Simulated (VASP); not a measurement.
**InRh: equation of state with PW91**

Crystal: InRh.

```
In Rh
1.0
     3.19600    0.00000    0.00000
     0.00000    3.19600    0.00000
     0.00000    0.00000    3.19600
In Rh
1 1
Direct
  0.50000 0.50000 0.50000
  0.00000 0.00000 0.00000
```

```yaml
Program: VASP 6.6.1
Task: equation of state
Functional: PW91
Potentials_or_basis: VASP PAW PBE potentials, release 64 (In_d, Rh_pv)
Cutoff: 520 eV
k_mesh: 8 × 8 × 8
Occupations: methfessel-paxton, width 0.1 eV
Spin: no spin polarisation
```

```json
{
  "Equilibrium volume": "17.03 Å³/atom",
  "Bulk modulus": "151 GPa",
  "Pressure derivative of the bulk modulus": "5.1"
}
```

Energy against volume, from the lowest point:
```
volume (Å³/atom)  energy (meV/atom)
          15.343              96.72
          15.670              60.18
          15.996              33.23
          16.323              14.84
          16.649               4.04
          16.976               0.00
          17.302               1.92
```

Run time: 83 s on 1 thread of Intel(R) Xeon(R) 6975P-C (Granite Rapids), with other jobs on the host, peak memory 0.14 GiB.

Caveat: the PAW data sets were made with another functional, which shifts forces and pressure a little. Zero-point motion and thermal expansion aren't in these numbers.
